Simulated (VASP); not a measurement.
A run of VASP 6.6.1 is set up as follows.

Contents of POSCAR:

```
BiPd
1.0
    4.2696587965      0.0000000000      0.0000000000
   -2.1348293982      3.6976329833      0.0000000000
    0.0000000000      0.0000000000      5.7433475345
Bi Pd
2 2
Direct
    0.3333333333      0.6666666667      0.2500000000
    0.6666666667      0.3333333333      0.7500000000
    0.0000000000      0.0000000000      0.0000000000
    0.0000000000      0.0000000000      0.5000000000
```

File INCAR.step1:

```
SYSTEM = BiPd
PREC = Accurate
ENCUT = 520
ISMEAR = 1
SIGMA = 0.1
LREAL = .False.
LASPH = .True.
NELM = 60
NBANDS = 33
GGA = PE
ALGO = Normal
EDIFF = 1E-4
LWAVE = .True.
LCHARG = .False.
```

INCAR.step2

```
SYSTEM = BiPd
PREC = Accurate
ENCUT = 520
EDIFF = 1E-6
ISMEAR = 1
SIGMA = 0.1
LREAL = .False.
LASPH = .True.
NELM = 60
ALGO = Normal
ISIF = 2
LWAVE = .False.
LCHARG = .False.
METAGGA = R2SCAN
LMIXTAU = .True.
NBANDS = 33
ISTART = 1
```

The input KPOINTS:

```
regular mesh
0
Gamma
  6 6 4
  0 0 0
```

Potentials or basis: VASP PAW PBE potentials, release 64 (Bi_d, Pd).

Run with:

```bash
$ cat potpaw_PBE.64/Bi_d/POTCAR potpaw_PBE.64/Pd/POTCAR > POTCAR
$ cp INCAR.step1 INCAR
$ mpirun -np 1 vasp_std > vasp.out
$ cp INCAR.step2 INCAR
$ mpirun -np 1 vasp_std > vasp.out
```

Question: What does it give for the pressure?

Answer: 0.3 GPa.

Question: Estimate the band gap on the k mesh.

Answer: None (metal or under the smearing width).

Stress tensor (GPa, compression positive):
```
0.29 0.00 0.00
0.00 0.29 0.00
0.00 0.00 0.21
```

Caveat: the PAW data sets were made with another functional, which shifts forces and pressure a little; spin-orbit coupling is left out, which moves the levels of the heavy elements.

Timing: the r2SCAN single point behind this (4 atoms in its input) needed 2.3 min of wall time on one MPI rank of Intel Xeon Platinum 8559C (Emerald Rapids). The host was shared with other jobs, which can slow a run.
